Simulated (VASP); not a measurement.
The cell holds one W (bcc) (110) slab, with vacuum along c, ions free to move until forces fall under 0.03 eV/Å, no reconstruction beyond this cell, dipole correction on.

Here is the system:

```
CELL_PARAMETERS angstrom
      2.74769     0.00000     0.00000
     -0.91590     2.59055     0.00000
      0.00000     0.00000    26.27799
ATOMIC_POSITIONS crystal
  W  0.50000 0.50000 0.33221
  W  0.00000 0.00000 0.41454
  W  0.50000 0.50000 0.50000
  W  0.00000 0.00000 0.58546
  W  0.50000 0.50000 0.66779
```

Calculation: r2SCAN meta-GGA, VASP's PBE PAW potentials (set 64) (plane waves; VASP 6.6.1). Run with 400 eV cut-off, 11×11×1 Γ-centred mesh, first-order Methfessel-Paxton smearing of 0.10 eV, potentials W_sv.

Unless said otherwise, spin-orbit coupling is left out, though it shifts the bands of the heavy elements here.

```yaml
surface_energy: about 3.5 J/m^2 (rough, from one five-layer slab)
work_function: 4.79 eV
band gap (on the k-mesh): none (metal, semimetal or under 0.01 eV)
```

Measured: work function 5.25 eV (computed value off by -0.46 eV), as given by Richard Tran et al., Surface Science (2019), arXiv:1902.07811.

The cell is a thin slab with vacuum, built from W (bcc): (110) face.
